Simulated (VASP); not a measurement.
Set up this calculation in VASP 6.6.1, as the native input.

```
Task                   : single point
Functional             : PBEsol
Potentials or basis    : VASP PAW PBE potentials, release 64 (Cu, S)
Cutoff                 : 520 eV
k mesh                 : 4 × 4 × 4
Occupations            : fermi-dirac, width 0.1 eV
Spin                   : no spin polarisation
Dipole correction      : no
Further INCAR settings : ALGO = Fast; EDIFF = 1e-06; NBANDS = 40
```

The structure of Cu4S3 (a cell with a defect) lies in POSCAR:

```
Cu4S3
1.0
    0.0000000000      5.1600602200      5.1600602200
    5.1600602200      0.0000000000      5.1600602200
    2.5800301100      2.5800301100      0.0000000000
Cu S
4 3
Direct
    0.1249999947      0.1249999947      0.2499999893
    0.1249999947      0.6249999734      0.2499999893
    0.6249999734      0.1249999947      0.2499999893
    0.6249999734      0.6249999734      0.2499999893
   -0.0460796948      0.1846435815     -0.1384305550
    0.4999999787      0.0000000000      0.0000000000
    0.4999999787      0.4999999787      0.0000000000
```

These files were run (other wordings do the same):

INCAR

```
SYSTEM = Cu4S3
PREC     = Accurate       ! precision mode
ENCUT    = 520            ! plane-wave cutoff, eV
EDIFF    = 1E-6           ! SCF threshold, eV
ISMEAR   = -1             ! smearing method
SIGMA    = 0.1            ! smearing width, eV
LREAL    = .FALSE.        ! projectors in reciprocal space
LASPH    = .TRUE.         ! aspherical terms in the spheres
NELM     = 100            ! most SCF steps
ALGO     = Fast           ! electronic algorithm
ISIF     = 2              ! what is computed and relaxed
LWAVE    = .FALSE.        ! write WAVECAR
LCHARG   = .FALSE.        ! write CHGCAR
GGA      = PS             ! functional
NBANDS   = 40             ! bands
```

KPOINTS

```
Automatic mesh
0
G
  4 4 4
  0 0 0
```

Potentials or basis: VASP PAW PBE potentials, release 64 (Cu, S).

Command:

```sh
$ cat potpaw_PBE.64/Cu/POTCAR potpaw_PBE.64/S/POTCAR > POTCAR
$ mpirun -np 1 vasp_std > vasp.out
```

It gave:

The pressure is -2.1 GPa, the largest force is 1.011 eV/Å and the band gap on the k mesh is none (metal or under the smearing width).

Caveat: the k mesh is coarse (spacing up to 0.53 Å⁻¹), so the values aren't converged; the PAW data sets were made with another functional, which shifts forces and pressure a little; the run has no spin polarisation.

It took 5.2 min on 1 thread of Intel(R) Xeon(R) Platinum 8559C (Emerald Rapids), with other jobs on the host, peak memory 0.34 GiB.
